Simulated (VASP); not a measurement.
# TiPd3 (Pm-3m) in VASP: electric field gradients with r2SCAN

Aim: the electric field gradients of TiPd3 with r2SCAN.

All numbers are computed with VASP 6.6.1; they aren't measurements. Logs are shortened: lines on timing, memory, paths and dates and some standing lists are left out, and cuts for length are marked.

## Step 1: The cell of the first run

The structure is cubic, space group Pm-3m (No. 221). Conventional cell: a = 3.898 Å, b = 3.898 Å, c = 3.898 Å, α = 90.00°, β = 90.00°, γ = 90.00°. Within 3.6 Å of Ti (site symmetry m-3m) lie 12 Pd at 2.76 Å. Pd (site symmetry 4/mmm) has 4 Ti at 2.76 Å and 8 Pd at 2.76 Å within 3.6 Å.

## Step 2: Electric field gradients, r2SCAN

File POSCAR:

```
TiPd3
1.0
    3.8976635200      0.0000000000      0.0000000000
    0.0000000000      3.8976635200      0.0000000000
    0.0000000000      0.0000000000      3.8976635200
Ti Pd
1 3
Direct
    0.0000000000      0.0000000000      0.0000000000
    0.0000000000      0.5000000000      0.5000000000
    0.5000000000      0.0000000000      0.5000000000
    0.5000000000      0.5000000000      0.0000000000
```

File INCAR.step1:

```
PREC     = Accurate       # precision mode
ENCUT    = 520            # plane-wave cutoff, eV
ISMEAR   = -1             # smearing method
SIGMA    = 0.05           # smearing width, eV
LREAL    = False          # projectors in reciprocal space
LASPH    = True           # aspherical terms in the spheres
NELM     = 80             # most SCF steps
NBANDS   = 29             # bands
GGA      = PE             # functional
ALGO     = Normal         # electronic algorithm
EDIFF    = 1E-4           # SCF threshold, eV
LWAVE    = True           # write WAVECAR
LCHARG   = False          # write CHGCAR
```

File INCAR.step2:

```
PREC     = Accurate       # precision mode
ENCUT    = 520            # plane-wave cutoff, eV
EDIFF    = 1E-8           # SCF threshold, eV
ISMEAR   = -1             # smearing method
SIGMA    = 0.05           # smearing width, eV
LREAL    = False          # projectors in reciprocal space
LASPH    = True           # aspherical terms in the spheres
NELM     = 80             # most SCF steps
ALGO     = Normal         # electronic algorithm
ISIF     = 2              # what is computed and relaxed
LWAVE    = False          # write WAVECAR
LCHARG   = False          # write CHGCAR
METAGGA  = R2SCAN         # meta-GGA
LMIXTAU  = True         
LEFG     = True         
NBANDS   = 29             # bands
ISTART   = 1
```

File KPOINTS:

```
Automatic mesh
0
Gamma
  11 11 11
```

Potentials or basis: VASP PAW PBE potentials, release 64 (Ti_sv, Pd).

Launch:

```
cat potpaw_PBE.64/Ti_sv/POTCAR potpaw_PBE.64/Pd/POTCAR > POTCAR
cp INCAR.step1 INCAR
mpirun -np 1 vasp_std > vasp.out
cp INCAR.step2 INCAR
mpirun -np 1 vasp_std > vasp.out
```

OUTCAR:

```text
PREC = Accurate
   ENCUT = 520
   EDIFF = 1E-8
   ISMEAR = -1
   LREAL = False
   LASPH = True
   NELM = 80
   ISIF = 2
   METAGGA = R2SCAN
   ISTART = 1

 ion  position               nearest neighbor table
   1  0.000  0.000  0.000-   2 2.76   3 2.76   4 2.76   2 2.76   3 2.76   2 2.76   4 2.76   2 2.76
                             3 2.76   4 2.76   3 2.76   4 2.76
   2  0.000  0.500  0.500-   1 2.76   3 2.76   4 2.76   1 2.76   4 2.76   1 2.76   3 2.76   1 2.76
                             3 2.76   4 2.76   4 2.76   3 2.76
   3  0.500  0.000  0.500-   1 2.76   2 2.76   4 2.76   1 2.76   4 2.76   2 2.76   4 2.76   4 2.76
                             1 2.76   2 2.76   1 2.76   2 2.76
   4  0.500  0.500  0.000-   1 2.76   2 2.76   3 2.76   2 2.76   3 2.76   1 2.76   3 2.76   3 2.76
                             1 2.76   2 2.76   2 2.76   1 2.76

  LATTYP: Found a simple cubic cell.
 ALAT       =     3.8976635200

  Lattice vectors:

 A1 = (   3.8976635200,   0.0000000000,   0.0000000000)
 A2 = (   0.0000000000,   3.8976635200,   0.0000000000)
 A3 = (   0.0000000000,   0.0000000000,   3.8976635200)

Analysis of symmetry for initial positions (statically):
=====================================================================
 Subroutine PRICEL returns:
 Original cell was already a primitive cell.

 Routine SETGRP: Setting up the symmetry group for a
 simple cubic supercell.

 Subroutine GETGRP returns: Found 48 space group operations
 (whereof 48 operations were pure point group operations)
 out of a pool of 48 trial point group operations.

The static configuration has the point symmetry O_h .

Analysis of symmetry for dynamics (positions and initial velocities):
=====================================================================
 Subroutine PRICEL returns:
 Original cell was already a primitive cell.

 Routine SETGRP: Setting up the symmetry group for a
 simple cubic supercell.

 Subroutine GETGRP returns: Found 48 space group operations
 (whereof 48 operations were pure point group operations)
 out of a pool of 48 trial point group operations.

The dynamic configuration has the point symmetry O_h .

 Subroutine INISYM returns: Found 48 space group operations
 (whereof 48 operations are pure point group operations),
 and found     1 'primitive' translations

----------------------------------------------------------------------------------------

                                     Primitive cell

  volume of cell :      59.2125

  direct lattice vectors                    reciprocal lattice vectors
     3.897663520  0.000000000  0.000000000     0.256563963  0.000000000  0.000000000
     0.000000000  3.897663520  0.000000000     0.000000000  0.256563963  0.000000000
     0.000000000  0.000000000  3.897663520     0.000000000  0.000000000  0.256563963

  length of vectors
     3.897663520  3.897663520  3.897663520     0.256563963  0.256563963  0.256563963

  position of ions in fractional coordinates (direct lattice)
     0.000000000  0.000000000  0.000000000
     0.000000000  0.500000000  0.500000000
     0.500000000  0.000000000  0.500000000
     0.500000000  0.500000000  0.000000000

  ion indices of the primitive-cell ions
   primitive index   ion index
                 1           1
                 2           2
                 3           3
                 4           4

----------------------------------------------------------------------------------------

 KPOINTS: Automatic mesh

Automatic generation of k-mesh.
 Grid dimensions read from file:
 generate k-points for:   11   11   11

 Generating k-lattice:

  Cartesian coordinates                     Fractional coordinates (reciprocal lattice)
     0.023323997  0.000000000  0.000000000     0.090909091  0.000000000  0.000000000
     0.000000000  0.023323997  0.000000000     0.000000000  0.090909091  0.000000000
     0.000000000  0.000000000  0.023323997     0.000000000  0.000000000  0.090909091

  Length of vectors
     0.023323997  0.023323997  0.023323997

  Shift w.r.t. Gamma in fractional coordinates (k-lattice)
     0.000000000  0.000000000  0.000000000

 Subroutine IBZKPT returns following result:
 ===========================================

 Found     56 irreducible k-points:

 Following reciprocal coordinates:
            Coordinates               Weight
  0.000000  0.000000  0.000000      1.000000
  0.090909  0.000000  0.000000      6.000000
  0.181818  0.000000  0.000000      6.000000
  0.272727  0.000000  0.000000      6.000000
  0.363636  0.000000  0.000000      6.000000
  0.454545  0.000000  0.000000      6.000000
[... 16 lines left out ...]
  0.181818  0.090909  0.090909     24.000000
  0.272727  0.090909  0.090909     24.000000
 [... further k-points ...]
   k-points           NKPTS =     56   k-points in BZ     NKDIM =     56   number of bands    NBANDS=     29
   number of dos      NEDOS =    301   number of ions     NIONS =      4
   total plane-waves  NPLWV =  27000
   dimension x,y,z NGX =    30 NGY =   30 NGZ =   30
   dimension x,y,z NGXF=    60 NGYF=   60 NGZF=   60
   ions per type =               1   3
   NGX,Y,Z   is equivalent  to a cutoff of  12.80, 12.80, 12.80 a.u.
   NGXF,Y,Z  is equivalent  to a cutoff of  25.59, 25.59, 25.59 a.u.
 SYSTEM =  unknown system
   PREC   = accura    normal or accurate (medium, high low for compatibility)
   ISTART =      1    job   : 0-new  1-cont  2-samecut
   ICHARG =      0    charge: 1-file 2-atom 10-const
   ISPIN  =      1    spin polarized calculation?
   LNONCOLLINEAR =      F non collinear calculations
   LSORBIT =      F    spin-orbit coupling
   LASPH  =      T    aspherical Exc in radial PAW
   ENCUT  =  520.0 eV  38.22 Ry    6.18 a.u.   7.25  7.25  7.25*2*pi/ulx,y,z
   NELM   =     80;   NELMIN=  2; NELMDL=  0     # of ELM steps
   EDIFF  = 0.1E-07   stopping-criterion for ELM
   LREAL  =      F    real-space projection
   EDIFFG = 0.1E-06   stopping-criterion for IOM
   NSW    =      0    number of steps for IOM
   IBRION =     -1    ionic relax: 0-MD 1-quasi-New 2-CG
   NFREE  =      0    steps in history (QN), initial steepest desc. (CG)
   ISIF   =      2    stress and relaxation
   ISYM   =      2    0-nonsym 1-usesym 2-fastsym
   POTIM  = 0.5000    time-step for ionic-motion
   TEBEG  =    0.0;   TEEND  =   0.0 temperature during run
   PSTRESS=    0.0 pullay stress
   NELECT =      42.0000    total number of electrons
   NUPDOWN=      -1.0000    fix difference up-down
   EMIN   =  10.00;   EMAX   =-10.00  energy-range for DOS
   EFERMI =   0.00;   METHOD = LEGACY
   ISMEAR =    -1;   SIGMA  =   0.05  broadening in eV -4-tet -1-fermi 0-gaus
   EFERMI_NEDOS =   21; number of points for ismear=-14 and -15
   IALGO  =     38    algorithm
   IMIX   =      4    mixing-type and parameters
     AMIX     =   0.40;   BMIX     =  1.00
     AMIX_MAG =   1.60;   BMIX_MAG =  1.00
  volume/ion in A,a.u.               =      14.80        99.90
  Fermi-wavevector in a.u.,A,eV,Ry     =   1.460002  2.759005 29.002276  2.131607
  Thomas-Fermi vector in A             =   2.576503
   LORBIT       =      0    0 simple, 1 ext, 2 COOP (PROOUT), +10 PAW based schemes
   METAGGA = R2SCAN    functional components
   LHFCALC =     F    Hartree Fock is set to
   AEXX    =    0.0000 exact exchange contribution
   IVDW    =     0    specifies the selected vdW correction
   LEPSILON=     F    determine dielectric tensor
   LRPA    =     F    only Hartree local field effects (RPA)
 non-spin polarized calculation
  energy-cutoff  :      520.00
  volume of cell :       59.21
 maximum number of plane-waves:      1612
 NGX is ok and might be reduce to    30
   NGX = 15   NGY = 15   NGZ = 15

 number of electron      42.0000022 magnetization

 Free energy of the ion-electron system (eV)
  ---------------------------------------------------
  ext. energy  EPLUGINS =         0.00000000
  ---------------------------------------------------
  free energy    TOTEN  =       -84.45507837 eV

  energy without entropy =      -84.44328438  energy(sigma->0) =      -84.44918137

 E-fermi :  10.7327     XC(G=0): -14.0143

 val. band max:       10.7237252385   @ k =   0.4545   0.0909   0.0909
 cond. band min:      10.7864160239   @ k =   0.1818   0.0909   0.0909
 fundamental gap:      0.0626907854
 Fermi energy:        10.7327180254

 k-point     1 :       0.0000    0.0000    0.0000
  band No.  band energies     occupation
      1     -49.9584      2.00000
      2     -25.1222      2.00000
      3     -25.1222      2.00000
      4     -25.1222      2.00000
      5       2.4946      2.00000
      6       4.3067      2.00000
[... 21 lines left out ...]
     28      13.2584      0.00000
     29      20.8749      0.00000

 k-point     2 :       0.0909    0.0000    0.0000
  band No.  band energies     occupation
      1     -49.9583      2.00000
      2     -25.1241      2.00000
      3     -25.1225      2.00000
      4     -25.1225      2.00000
      5       2.5993      2.00000
      6       4.3672      2.00000
[... 696 lines left out ...]
 k-point    24 :       0.2727    0.0909    0.0909
  band No.  band energies     occupation
      1     -49.9574      2.00000
      2     -25.1359      2.00000
      3     -25.1260      2.00000
      4     -25.1251      2.00000
      5       3.5595      2.00000
      6       4.8815      2.00000
[... 21 lines left out ...]
     28      15.8248      0.00000
     29      20.3738      0.00000

 [... further k-points ...]

------------------------ aborting loop because EDIFF is reached ----------------------------------------

  FORCE on cell =-STRESS in cart. coord.  units (eV):
  Direction    XX          YY          ZZ          XY          YZ          ZX
  --------------------------------------------------------------------------------------
  -------------------------------------------------------------------------------------
  Total        0.0301824      0.0301824      0.0301824      0.0000000     -0.0000000      0.0000000
  in kB        0.8166800      0.8166800      0.8166800      0.0000000     -0.0000000      0.0000000
  external PRESSURE =       0.8166800 kB  Pullay stress =       0.0000000 kB

 VOLUME and BASIS-vectors are now :
 -----------------------------------------------------------------------------
  energy-cutoff  :      520.00
  volume of cell :       59.21
      direct lattice vectors                 reciprocal lattice vectors
     3.897663520  0.000000000  0.000000000     0.256563963  0.000000000  0.000000000
     0.000000000  3.897663520  0.000000000     0.000000000  0.256563963  0.000000000
     0.000000000  0.000000000  3.897663520     0.000000000  0.000000000  0.256563963

 POSITION                                       TOTAL-FORCE (eV/Angst)
 -----------------------------------------------------------------------------------
      0.00000      0.00000      0.00000         0.000000      0.000000      0.000000
      0.00000      1.94883      1.94883         0.000000      0.000000      0.000000
      1.94883      0.00000      1.94883         0.000000      0.000000      0.000000
      1.94883      1.94883      0.00000         0.000000      0.000000      0.000000
 -----------------------------------------------------------------------------------
    total drift:                                0.000000      0.000000     -0.000000

  FREE ENERGIE OF THE ION-ELECTRON SYSTEM (eV)
  ---------------------------------------------------
  free  energy   TOTEN  =       -84.4550783695 eV

  energy  without entropy=      -84.4432843781  energy(sigma->0) =      -84.44918137

 Electric field gradients (V/A^2)
---------------------------------------------------------------------
 ion       V_xx      V_yy      V_zz      V_xy      V_xz      V_yz
---------------------------------------------------------------------
   1       0.000     0.000    -0.000    -0.000     0.000    -0.000
   2     -54.536    27.268    27.268    -0.000     0.000    -0.000
   3      27.268   -54.536    27.268     0.000     0.000     0.000
   4      27.268    27.268   -54.536     0.000     0.000     0.000
---------------------------------------------------------------------

 Electric field gradients after diagonalization (V/A^2)
 (convention: |V_zz| > |V_xx| > |V_yy|)
----------------------------------------------------------------------
 ion       V_xx      V_yy      V_zz     asymmetry (V_yy - V_xx)/ V_zz
----------------------------------------------------------------------
   1       0.000     0.000    -0.000       0.372
   2      27.268    27.268   -54.536       0.000
   3      27.268    27.268   -54.536       0.000
   4      27.268    27.268   -54.536       0.000
----------------------------------------------------------------------

           NMR quadrupolar parameters

 Cq : quadrupolar parameter    Cq=e*Q*V_zz/h
 eta: asymmetry parameters     (V_yy - V_xx)/ V_zz
 Q  : nuclear electric quadrupole moment in mb (millibarn)
----------------------------------------------------------------------
 ion       Cq(MHz)       eta       Q (mb)
----------------------------------------------------------------------
   1      -0.000       0.372       1.000
   2      -0.132       0.000       1.000
   3      -0.132       0.000       1.000
   4      -0.132       0.000       1.000
----------------------------------------------------------------------
```

Run time: 4.7 min. Hardware: 1 thread of Intel Xeon 8481C, shared host; peak memory 0.23 GiB.

What came out:

```yaml
Free_energy: -84.4551 eV
Pressure: 0.1 GPa
Band_gap_on_the_k_mesh: zero (bands 21 and 22 overlap by 1.30 eV)
Largest_electric_field_gradient_by_atom: Ti +0.0; Pd -54.5 V/Å²
```

Electric field gradients, principal values (V/Å²):
```
atom   least  middle  greatest (by size)
1 Ti   0.000   0.000               0.000
2 Pd  27.268  27.268             -54.536
3 Pd  27.268  27.268             -54.536
4 Pd  27.268  27.268             -54.536
```

Caveat: without QUAD_EFG the Cq values of the log hold for a quadrupole moment of 1 mb, not for the nuclei; the PAW data sets were made with another functional, which shifts forces and pressure a little.

The gap in the log of VASP goes by the Fermi energy; the results here count the filled bands.